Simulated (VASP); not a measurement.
# LaAg (Pm-3m) in VASP: single point with r2SCAN

Aim: the single point of LaAg with r2SCAN.

All numbers are computed with VASP 6.6.1; they aren't measurements. Logs are shortened: lines on timing, memory, paths and dates and some standing lists are left out, and cuts for length are marked.

## Step 1: The cell of the first run

Symmetry: Pm-3m, No. 221, cubic system. Conventional cell: a = 3.737 Å, b = 3.737 Å, c = 3.737 Å, α = 90.00°, β = 90.00°, γ = 90.00°. Within 4.3 Å of Ag (site symmetry m-3m) lie 8 La at 3.24 Å and 6 Ag at 3.74 Å. Within 4.3 Å of La (site symmetry m-3m) lie 8 Ag at 3.24 Å and 6 La at 3.74 Å.

## Step 2: Single point, r2SCAN

Contents of POSCAR:

```
LaAg
1.0
    3.7372000000      0.0000000000      0.0000000000
    0.0000000000      3.7372000000      0.0000000000
    0.0000000000      0.0000000000      3.7372000000
Ag La
1 1
Direct
    0.0000000000      0.0000000000      0.0000000000
    0.5000000000      0.5000000000      0.5000000000
```

Contents of INCAR.step1:

```
PREC     = Accurate       # precision mode
ENCUT    = 550            # plane-wave cutoff, eV
ISMEAR   = -1             # smearing method
SIGMA    = 0.1            # smearing width, eV
LREAL    = False          # projectors in reciprocal space
LASPH    = True           # aspherical terms in the spheres
NELM     = 200            # most SCF steps
NBANDS   = 18             # bands
GGA      = PE             # functional
ALGO     = Normal         # electronic algorithm
EDIFF    = 1E-5           # SCF threshold, eV
LWAVE    = True           # write WAVECAR
LCHARG   = False          # write CHGCAR
GGA_COMPAT= False        
LMAXMIX  = 6              # l up to which the mixer works
```

Contents of INCAR.step2:

```
PREC     = Accurate       # precision mode
ENCUT    = 550            # plane-wave cutoff, eV
EDIFF    = 1E-6           # SCF threshold, eV
ISMEAR   = -1             # smearing method
SIGMA    = 0.1            # smearing width, eV
LREAL    = False          # projectors in reciprocal space
LASPH    = True           # aspherical terms in the spheres
NELM     = 200            # most SCF steps
ALGO     = Normal         # electronic algorithm
ISIF     = 2              # what is computed and relaxed
LWAVE    = False          # write WAVECAR
LCHARG   = True           # write CHGCAR
METAGGA  = R2SCAN         # meta-GGA
LMIXTAU  = True         
LELF     = True           # ELF
LVHAR    = True         
NBANDS   = 18             # bands
ISTART   = 1            
GGA_COMPAT= False        
LMAXMIX  = 6              # l up to which the mixer works
```

Contents of KPOINTS:

```
Automatic mesh
0
Gamma
  9 9 9
```

Potentials or basis: VASP PAW PBE potentials, release 64 (Ag, La).

Launch:

```sh
$ cat potpaw_PBE.64/Ag/POTCAR potpaw_PBE.64/La/POTCAR > POTCAR
$ cp INCAR.step1 INCAR
$ mpirun -np 1 vasp_std > vasp.out
$ cp INCAR.step2 INCAR
$ mpirun -np 1 vasp_std > vasp.out
```

OUTCAR:

```text
PREC = Accurate
   ENCUT = 550
   EDIFF = 1E-6
   ISMEAR = -1
   LREAL = False
   LASPH = True
   NELM = 200
   ISIF = 2
   METAGGA = R2SCAN
   ISTART = 1

 ion  position               nearest neighbor table
   1  0.000  0.000  0.000-   2 3.24   2 3.24   2 3.24   2 3.24   2 3.24   2 3.24   2 3.24   2 3.24

   2  0.500  0.500  0.500-   1 3.24   1 3.24   1 3.24   1 3.24   1 3.24   1 3.24   1 3.24   1 3.24

  LATTYP: Found a simple cubic cell.
 ALAT       =     3.7372000000

  Lattice vectors:

 A1 = (   3.7372000000,   0.0000000000,   0.0000000000)
 A2 = (   0.0000000000,   3.7372000000,   0.0000000000)
 A3 = (   0.0000000000,   0.0000000000,   3.7372000000)

Analysis of symmetry for initial positions (statically):
=====================================================================
 Subroutine PRICEL returns:
 Original cell was already a primitive cell.

 Routine SETGRP: Setting up the symmetry group for a
 simple cubic supercell.

 Subroutine GETGRP returns: Found 48 space group operations
 (whereof 48 operations were pure point group operations)
 out of a pool of 48 trial point group operations.

The static configuration has the point symmetry O_h .

Analysis of symmetry for dynamics (positions and initial velocities):
=====================================================================
 Subroutine PRICEL returns:
 Original cell was already a primitive cell.

 Routine SETGRP: Setting up the symmetry group for a
 simple cubic supercell.

 Subroutine GETGRP returns: Found 48 space group operations
 (whereof 48 operations were pure point group operations)
 out of a pool of 48 trial point group operations.

The dynamic configuration has the point symmetry O_h .

 Subroutine INISYM returns: Found 48 space group operations
 (whereof 48 operations are pure point group operations),
 and found     1 'primitive' translations

----------------------------------------------------------------------------------------

                                     Primitive cell

  volume of cell :      52.1962

  direct lattice vectors                    reciprocal lattice vectors
     3.737200000  0.000000000  0.000000000     0.267580006  0.000000000  0.000000000
     0.000000000  3.737200000  0.000000000     0.000000000  0.267580006  0.000000000
     0.000000000  0.000000000  3.737200000     0.000000000  0.000000000  0.267580006

  length of vectors
     3.737200000  3.737200000  3.737200000     0.267580006  0.267580006  0.267580006

  position of ions in fractional coordinates (direct lattice)
     0.000000000  0.000000000  0.000000000
     0.500000000  0.500000000  0.500000000

  ion indices of the primitive-cell ions
   primitive index   ion index
                 1           1
                 2           2

----------------------------------------------------------------------------------------

 KPOINTS: Automatic mesh

Automatic generation of k-mesh.
 Grid dimensions read from file:
 generate k-points for:    9    9    9

 Generating k-lattice:

  Cartesian coordinates                     Fractional coordinates (reciprocal lattice)
     0.029731112  0.000000000  0.000000000     0.111111111  0.000000000  0.000000000
     0.000000000  0.029731112  0.000000000     0.000000000  0.111111111  0.000000000
     0.000000000  0.000000000  0.029731112     0.000000000  0.000000000  0.111111111

  Length of vectors
     0.029731112  0.029731112  0.029731112

  Shift w.r.t. Gamma in fractional coordinates (k-lattice)
     0.000000000  0.000000000  0.000000000

 Subroutine IBZKPT returns following result:
 ===========================================

 Found     35 irreducible k-points:

 Following reciprocal coordinates:
            Coordinates               Weight
  0.000000  0.000000  0.000000      1.000000
  0.111111  0.000000  0.000000      6.000000
  0.222222  0.000000  0.000000      6.000000
  0.333333  0.000000  0.000000      6.000000
  0.444444  0.000000  0.000000      6.000000
  0.111111  0.111111  0.000000     12.000000
[... 16 lines left out ...]
  0.333333  0.333333  0.111111     24.000000
  0.444444  0.333333  0.111111     48.000000
 [... further k-points ...]
   k-points           NKPTS =     35   k-points in BZ     NKDIM =     35   number of bands    NBANDS=     18
   number of dos      NEDOS =    301   number of ions     NIONS =      2
   total plane-waves  NPLWV =  27000
   dimension x,y,z NGX =    30 NGY =   30 NGZ =   30
   dimension x,y,z NGXF=    60 NGYF=   60 NGZF=   60
   ions per type =               1   1
   NGX,Y,Z   is equivalent  to a cutoff of  13.35, 13.35, 13.35 a.u.
   NGXF,Y,Z  is equivalent  to a cutoff of  26.69, 26.69, 26.69 a.u.
 SYSTEM =  unknown system
   PREC   = accura    normal or accurate (medium, high low for compatibility)
   ISTART =      1    job   : 0-new  1-cont  2-samecut
   ICHARG =      0    charge: 1-file 2-atom 10-const
   ISPIN  =      1    spin polarized calculation?
   LNONCOLLINEAR =      F non collinear calculations
   LSORBIT =      F    spin-orbit coupling
   LASPH  =      T    aspherical Exc in radial PAW
   ENCUT  =  550.0 eV  40.42 Ry    6.36 a.u.   7.15  7.15  7.15*2*pi/ulx,y,z
   NELM   =    200;   NELMIN=  2; NELMDL=  0     # of ELM steps
   EDIFF  = 0.1E-05   stopping-criterion for ELM
   LREAL  =      F    real-space projection
   EDIFFG = 0.1E-04   stopping-criterion for IOM
   NSW    =      0    number of steps for IOM
   IBRION =     -1    ionic relax: 0-MD 1-quasi-New 2-CG
   NFREE  =      0    steps in history (QN), initial steepest desc. (CG)
   ISIF   =      2    stress and relaxation
   ISYM   =      2    0-nonsym 1-usesym 2-fastsym
   POTIM  = 0.5000    time-step for ionic-motion
   TEBEG  =    0.0;   TEEND  =   0.0 temperature during run
   PSTRESS=    0.0 pullay stress
   NELECT =      22.0000    total number of electrons
   NUPDOWN=      -1.0000    fix difference up-down
   EMIN   =  10.00;   EMAX   =-10.00  energy-range for DOS
   EFERMI =   0.00;   METHOD = LEGACY
   ISMEAR =    -1;   SIGMA  =   0.10  broadening in eV -4-tet -1-fermi 0-gaus
   EFERMI_NEDOS =   21; number of points for ismear=-14 and -15
   IALGO  =     38    algorithm
   IMIX   =      4    mixing-type and parameters
     AMIX     =   0.40;   BMIX     =  1.00
     AMIX_MAG =   1.60;   BMIX_MAG =  1.00
  volume/ion in A,a.u.               =      26.10       176.12
  Fermi-wavevector in a.u.,A,eV,Ry     =   1.227447  2.319538 20.498890  1.506626
  Thomas-Fermi vector in A             =   2.362410
   LORBIT       =      0    0 simple, 1 ext, 2 COOP (PROOUT), +10 PAW based schemes
   METAGGA = R2SCAN    functional components
   LHFCALC =     F    Hartree Fock is set to
   AEXX    =    0.0000 exact exchange contribution
   IVDW    =     0    specifies the selected vdW correction
   LEPSILON=     F    determine dielectric tensor
   LRPA    =     F    only Hartree local field effects (RPA)
 non-spin polarized calculation
  energy-cutoff  :      550.00
  volume of cell :       52.20
 maximum number of plane-waves:      1551
 NGX is ok and might be reduce to    30
   NGX = 15   NGY = 15   NGZ = 15

 number of electron      22.0000002 magnetization

 Free energy of the ion-electron system (eV)
  ---------------------------------------------------
  ext. energy  EPLUGINS =         0.00000000
  ---------------------------------------------------
  free energy    TOTEN  =       -51.63564237 eV

  energy without entropy =      -51.58424168  energy(sigma->0) =      -51.60994202

 E-fermi :   8.7485     XC(G=0): -11.3049

 val. band max:        8.7413320568   @ k =   0.4444   0.0000   0.0000
 cond. band min:       8.7533866046   @ k =   0.3333   0.3333   0.2222
 fundamental gap:      0.0120545478
 Fermi energy:         8.7485298836

 k-point     1 :       0.0000    0.0000    0.0000
  band No.  band energies     occupation
      1     -25.5691      2.00000
      2      -8.4854      2.00000
      3      -8.4854      2.00000
      4      -8.4854      2.00000
      5       2.9606      2.00000
      6       2.9606      2.00000
[... 10 lines left out ...]
     17      10.7154      0.00000
     18      10.7154      0.00000

 k-point     2 :       0.1111    0.0000    0.0000
  band No.  band energies     occupation
      1     -25.5605      2.00000
      2      -8.5945      2.00000
      3      -8.4781      2.00000
      4      -8.4781      2.00000
      5       2.9887      2.00000
      6       3.0488      2.00000
[... 10 lines left out ...]
     17      10.7335      0.00000
     18      10.7335      0.00000

 k-point     3 :       0.2222    0.0000    0.0000
  band No.  band energies     occupation
      1     -25.5387      2.00000
      2      -8.8584      2.00000
      3      -8.4596      2.00000
      4      -8.4596      2.00000
      5       3.0618      2.00000
      6       3.2713      2.00000
[... 10 lines left out ...]
     17      10.7828      0.00000
     18      10.7828      0.00000

 k-point     4 :       0.3333    0.0000    0.0000
  band No.  band energies     occupation
      1     -25.5136      2.00000
      2      -9.1398      2.00000
      3      -8.4384      2.00000
      4      -8.4384      2.00000
      5       3.1485      2.00000
      6       3.5192      2.00000
[... 375 lines left out ...]
      4      -8.4796      2.00000
      5       3.3003      2.00000
      6       3.3706      2.00000
[... 10 lines left out ...]
     17      10.9396      0.00000
     18      10.9906      0.00000

 k-point    23 :       0.3333    0.3333    0.1111
  band No.  band energies     occupation
      1     -25.4538      2.00000
      2      -9.0357      2.00000
      3      -8.9986      2.00000
      4      -8.4677      2.00000
      5       3.2607      2.00000
      6       3.3425      2.00000
[... 10 lines left out ...]
     17      10.9404      0.00000
     18      11.0442      0.00000

 k-point    24 :       0.4444    0.3333    0.1111
  band No.  band energies     occupation
      1     -25.4385      2.00000
      2      -9.1768      2.00000
      3      -8.9852      2.00000
      4      -8.4475      2.00000
      5       3.2267      2.00000
      6       3.2716      2.00000
[... 10 lines left out ...]
     17      10.9943      0.00000
     18      11.0768      0.00000

 [... further k-points ...]

------------------------ aborting loop because EDIFF is reached ----------------------------------------

  FORCE on cell =-STRESS in cart. coord.  units (eV):
  Direction    XX          YY          ZZ          XY          YZ          ZX
  --------------------------------------------------------------------------------------
  -------------------------------------------------------------------------------------
  Total        1.2449270      1.2449270      1.2449270      0.0000000     -0.0000000     -0.0000000
  in kB       38.2133798     38.2133798     38.2133798      0.0000000     -0.0000000     -0.0000000
  external PRESSURE =      38.2133798 kB  Pullay stress =       0.0000000 kB

 VOLUME and BASIS-vectors are now :
 -----------------------------------------------------------------------------
  energy-cutoff  :      550.00
  volume of cell :       52.20
      direct lattice vectors                 reciprocal lattice vectors
     3.737200000  0.000000000  0.000000000     0.267580006  0.000000000  0.000000000
     0.000000000  3.737200000  0.000000000     0.000000000  0.267580006  0.000000000
     0.000000000  0.000000000  3.737200000     0.000000000  0.000000000  0.267580006

 POSITION                                       TOTAL-FORCE (eV/Angst)
 -----------------------------------------------------------------------------------
      0.00000      0.00000      0.00000         0.000000      0.000000      0.000000
      1.86860      1.86860      1.86860         0.000000      0.000000      0.000000
 -----------------------------------------------------------------------------------
    total drift:                                0.000000     -0.000000     -0.000000

  FREE ENERGIE OF THE ION-ELECTRON SYSTEM (eV)
  ---------------------------------------------------
  free  energy   TOTEN  =       -51.6356423738 eV

  energy  without entropy=      -51.5842416756  energy(sigma->0) =      -51.60994202
```

It took 2.7 min on 1 thread of Intel Xeon 8481C, shared host; peak memory 0.21 GiB.

What came out:

```yaml
Free_energy: -51.6356 eV
Pressure: 3.8 GPa
Band_gap_on_the_k_mesh: zero (bands 11 and 12 overlap by 2.40 eV)
```

Caveat: the cell stands under pressure; the PAW data sets were made with another functional, which shifts forces and pressure a little; spin-orbit coupling is left out, which moves the levels of the heavy elements.
